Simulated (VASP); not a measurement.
# A VASP study of TaS2 (PBEsol): structure first, properties next, part 2 of 2

Aim: relax TaS2 with PBEsol, compute its properties on that cell and hold them against experiment. The start is a cell from a database of measured crystal structures.

VASP 6.6.1; PBEsol; plane waves and PAW (Ta_pv, S).

Still holding for the runs below: This run has no spin polarisation. Its electron count is odd, so without a moment it is a metal by construction. The k-mesh is coarse for a metal.

So far. Step 11 (Volume scan with PBEsol, volume scale 1.04): The run ends at a pressure of -5.02 GPa, with forces up to 0.59 eV/Å.

**12. Volume scan with PBEsol, volume scale 1.06**

INCAR reads:

```
SYSTEM = TaS2
PREC = Accurate
ENCUT = 400
EDIFF = 1E-06
NELM = 100
ISMEAR = 0
SIGMA = 0.05
LREAL = .FALSE.
ALGO = Normal
GGA = PS
NBANDS = 17
LASPH = .TRUE.
LORBIT = 11
LWAVE = .FALSE.
LCHARG = .FALSE.
KPAR = 2
ISIF = 2
```

POSCAR reads:

```
TaS2
1.0
    3.3851984976      0.0000000000      0.0000000000
   -1.6925992488      2.9316678958      0.0000000000
    0.0000000000      0.0000000000      6.0525235624
Ta S
1 2
Direct
    0.0000000000      0.0000000000      0.0000000000
    0.3333333333      0.6666666667      0.2595803480
    0.6666666667      0.3333333333      0.7404196520
```

KPOINTS reads:

```
Automatic mesh
0
Gamma
9 9 5
0 0 0
```

The projector-augmented-wave data sets are Ta_pv and S (PBE family, release 64).

Command:

```
mpirun -np 2 vasp_std
```

It took 7 s on 2 MPI ranks of Intel Xeon 6975P-C (Granite Rapids), shared host; peak memory 0.33 GiB.

The pressure falls from -5.02 to -7.16 GPa.

The run ends at a pressure of -7.16 GPa, with forces up to 0.85 eV/Å.

**13. Fit for PBEsol**

This step: Birch-Murnaghan fit, PBEsol; plane waves and PAW (VASP 6.6.1).

No new run; the numbers come from the runs before.

Numbers from this step:

```
pressure derivative of the bulk modulus : 4.148
r.m.s. error of the fit                 : 4.56e-6 eV/atom
minimum inside the sampled range        : yes
bulk modulus                            : 138.2 GPa
equilibrium volume of the fit           : 18.89 Å³/atom
```

Energy above the fitted minimum against volume:

```csv
volume (Å³/atom),energy above the fitted minimum (eV/atom)
17.756,0.0329
18.133,0.0142
18.511,0.00346
18.889,-7.6e-6
19.267,0.00308
19.645,0.0120
20.022,0.0263
```

The fitted volume lies +0.03 % from the relaxed one. The atoms bear forces along the scan, since they were held; freeing them would lower the modulus.

**14. Volume scan with PBEsol, volume scale 0.94 (run 2)**

This step: PBEsol; plane waves and PAW (Ta_pv, S) (VASP 6.6.1).

INCAR is that of step 12.

POSCAR reads:

```
TaS2
1.0
    3.2523065134      0.0000000000      0.0000000000
   -1.6261532567      2.8165800615      0.0000000000
    0.0000000000      0.0000000000      5.8149209916
Ta S
1 2
Direct
    0.0000000000      0.0000000000      0.0000000000
    0.3333333333      0.6666666667      0.2595803480
    0.6666666667      0.3333333333      0.7404196520
```

KPOINTS is that of step 12.

Command:

```
mpirun -np 2 vasp_std
```

The job ended after 7.2 s (2 MPI ranks; peak memory 0.32 GiB).

The pressure here is 9.72 GPa.

The run ends at a pressure of 9.72 GPa, with forces up to 1.1 eV/Å.

**15. Volume scan with PBEsol, volume scale 0.96 (run 2)**

INCAR is that of step 14.

POSCAR reads:

```
TaS2
1.0
    3.2752108350      0.0000000000      0.0000000000
   -1.6376054175      2.8364157859      0.0000000000
    0.0000000000      0.0000000000      5.8558724887
Ta S
1 2
Direct
    0.0000000000      0.0000000000      0.0000000000
    0.3333333333      0.6666666667      0.2595803480
    0.6666666667      0.3333333333      0.7404196520
```

KPOINTS is that of step 14.

Command:

```
mpirun -np 2 vasp_std
```

Elapsed: 7.2 s, on 2 MPI ranks; peak memory 0.32 GiB.

The pressure falls from 9.72 to 6.12 GPa.

The run ends at a pressure of 6.12 GPa, with forces up to 0.68 eV/Å.

**16. Volume scan with PBEsol, volume scale 0.98 (run 2)**

INCAR is that of step 15.

POSCAR reads:

```
TaS2
1.0
    3.2977992098      0.0000000000      0.0000000000
   -1.6488996049      2.8559778922      0.0000000000
    0.0000000000      0.0000000000      5.8962590924
Ta S
1 2
Direct
    0.0000000000      0.0000000000      0.0000000000
    0.3333333333      0.6666666667      0.2595803480
    0.6666666667      0.3333333333      0.7404196520
```

KPOINTS is that of step 15.

Command:

```
mpirun -np 2 vasp_std
```

It took 7.2 s on 2 MPI ranks; peak memory 0.33 GiB; 12 s of CPU time.

The pressure falls from 6.12 to 2.89 GPa.

The run ends at a pressure of 2.89 GPa, with forces up to 0.33 eV/Å.

**17. Volume scan with PBEsol, volume scale 1 (run 2)**

INCAR is that of step 16.

POSCAR reads:

```
TaS2
1.0
    3.3200823128      0.0000000000      0.0000000000
   -1.6600411564      2.8752756255      0.0000000000
    0.0000000000      0.0000000000      5.9360998894
Ta S
1 2
Direct
    0.0000000000      0.0000000000      0.0000000000
    0.3333333333      0.6666666667      0.2595803480
    0.6666666667      0.3333333333      0.7404196520
```

KPOINTS is that of step 16.

Command:

```
mpirun -np 2 vasp_std
```

Run time: 7.6 s. Hardware: 2 MPI ranks; peak memory 0.32 GiB; 13 s of CPU time.

The pressure falls from 2.89 to -0.03 GPa.

The run ends at a pressure of -0.03 GPa.

**18. Volume scan with PBEsol, volume scale 1.02 (run 2)**

INCAR is that of step 17.

POSCAR reads:

```
TaS2
1.0
    3.3420702537      0.0000000000      0.0000000000
   -1.6710351268      2.8943177409      0.0000000000
    0.0000000000      0.0000000000      5.9754129549
Ta S
1 2
Direct
    0.0000000000      0.0000000000      0.0000000000
    0.3333333333      0.6666666667      0.2595803480
    0.6666666667      0.3333333333      0.7404196520
```

KPOINTS is that of step 17.

Command:

```
mpirun -np 2 vasp_std
```

It took 7.4 s on 2 MPI ranks; peak memory 0.33 GiB; 12 s of CPU time.

The pressure falls from -0.03 to -2.66 GPa.

The run ends at a pressure of -2.66 GPa, with forces up to 0.31 eV/Å.

**19. Volume scan with PBEsol, volume scale 1.04 (run 2)**

INCAR is that of step 18.

POSCAR reads:

```
TaS2
1.0
    3.3637726167      0.0000000000      0.0000000000
   -1.6818863083      2.9131125386      0.0000000000
    0.0000000000      0.0000000000      6.0142154250
Ta S
1 2
Direct
    0.0000000000      0.0000000000      0.0000000000
    0.3333333333      0.6666666667      0.2595803480
    0.6666666667      0.3333333333      0.7404196520
```

KPOINTS is that of step 18.

Command:

```
mpirun -np 2 vasp_std
```

The job ended after 7 s (2 MPI ranks; peak memory 0.32 GiB).

The pressure falls from -2.66 to -5.02 GPa.

The run ends at a pressure of -5.02 GPa, with forces up to 0.59 eV/Å.

**20. Volume scan with PBEsol, volume scale 1.06 (run 2)**

INCAR is that of step 19.

POSCAR reads:

```
TaS2
1.0
    3.3851984976      0.0000000000      0.0000000000
   -1.6925992488      2.9316678958      0.0000000000
    0.0000000000      0.0000000000      6.0525235624
Ta S
1 2
Direct
    0.0000000000      0.0000000000      0.0000000000
    0.3333333333      0.6666666667      0.2595803480
    0.6666666667      0.3333333333      0.7404196520
```

KPOINTS is that of step 19.

Command:

```
mpirun -np 2 vasp_std
```

It took 7.4 s on 2 MPI ranks; peak memory 0.33 GiB; 12 s of CPU time.

The pressure falls from -5.02 to -7.16 GPa.

The run ends at a pressure of -7.16 GPa, with forces up to 0.85 eV/Å.

**21. Comparing the runs**

Times are for 2 MPI ranks of Intel Xeon 6975P-C (Granite Rapids), shared host. Results by setting:

```csv
no.,volume scale,energy above the lowest point (meV/atom),pressure (GPa),time,memory (GiB)
1,0.94,32.9,9.715,7.4 s,0.32
2,0.94,32.9,9.715,7.2 s,0.32
3,0.96,14.18,6.123,8 s,0.32
4,0.96,14.18,6.123,7.2 s,0.32
5,0.98,3.47,2.888,7.4 s,0.32
6,0.98,3.47,2.888,7.2 s,0.33
7,1,0,-0.02899,7.4 s,0.32
8,1,0,-0.02899,7.6 s,0.32
9,1.02,3.08,-2.658,7.4 s,0.33
10,1.02,3.08,-2.658,7.4 s,0.33
11,1.04,12.04,-5.024,7.4 s,0.32
12,1.04,12.04,-5.024,7 s,0.32
13,1.06,26.32,-7.159,7 s,0.33
14,1.06,26.32,-7.159,7.4 s,0.33
```

**22. Fit for PBEsol**

This step: Birch-Murnaghan fit, PBEsol; plane waves and PAW (VASP 6.6.1).

No new run; the numbers come from the runs before.

Energy above the fitted minimum against volume:

```csv
volume (Å³/atom),energy above the fitted minimum (eV/atom)
17.756,0.0329
18.133,0.0142
18.511,0.00346
18.889,-7.6e-6
19.267,0.00308
19.645,0.0120
20.022,0.0263
```

The fitted volume lies +0.03 % from the relaxed one. The atoms bear forces along the scan, since they were held; freeing them would lower the modulus.

**23. Outcome**

* relaxed volume: 18.89 Å³/atom
* relaxed conventional cell a, b, c: 3.320, 3.320, 5.936 Å; angles 90.0, 90.0, 120.0°
* space group after relaxing, within 0.02 Å: P-3m1 (No. 164)
* band gap: none, a metal
* DOS at the Fermi level: 1.61 states/eV/cell
* bulk modulus from the fit: 138 GPa
* volume from the fit: 18.9 Å³/atom

In words: With PBEsol, TaS2 relaxes to 18.89 Å³/atom in space group P-3m1 (held by the symmetry of the run), comes out as a metal and has a bulk modulus of 138 GPa at fixed shape and positions, an upper bound. Against the listed cell the volume lies -0.5 % (a -0.9 %, c +1.3 %). Bands along the symmetry lines (PBEsol): Of the bands kept, 1 crosses the Fermi level on this path. Spin-orbit coupling is left out, and with elements this heavy it would split and shift bands near the Fermi level. The k-sampling is coarse for a metal, so the Fermi level, pressures and the shape of the cell carry errors. With an odd electron count and no spin the cell is a metal by construction. The bonds form layers, and without a dispersion term the spacing between them, and what depends on it, is unreliable. No search among competing phases was made, and a listed structure need not be the one stable at ambient conditions. All values are for a static lattice at zero temperature.

Calculation against experiment:

| quantity | measured | PBEsol |
| --- | --- | --- |
| lattice constant a (Å) | 3.3672 | 3.320 (-1.4 %) |
| lattice constant c (Å) | 5.902 | 5.936 (+0.6 %) |

Measured values from arxiv:1303.6715 (2013).

How well it matches: The lattice constant a is off by -1.4 %: fair agreement. The lattice constant c is off by +0.6 %: good agreement. The grades are ours: good and fair within 0.7 and 1.5 % for the lattice constant a and 0.8 and 2 % for the lattice constant c. For lattice constants the calculation has a static lattice, without zero-point motion or thermal expansion (measured at up to 300 K).

[Lines on the potential files, build, host, timing and source positions are cut from VASP's logs without a mark.]

[Logs are printed without paths, hosts, clocks, repeated set-up lines and the standing remarks that a program may print on its own settings, such as how far it seeks lower states.]

[Hosts, paths, dates, database ids (printed as entryN), source tags and the programs' standing remarks are cut or masked in the printed files.]

[A measured line is paired with the nearest computed mode of its activity, which favours agreement.]

[In band tables of VASP the shares of atoms and orbitals are scaled to a sum of 1 inside the atoms' spheres.]
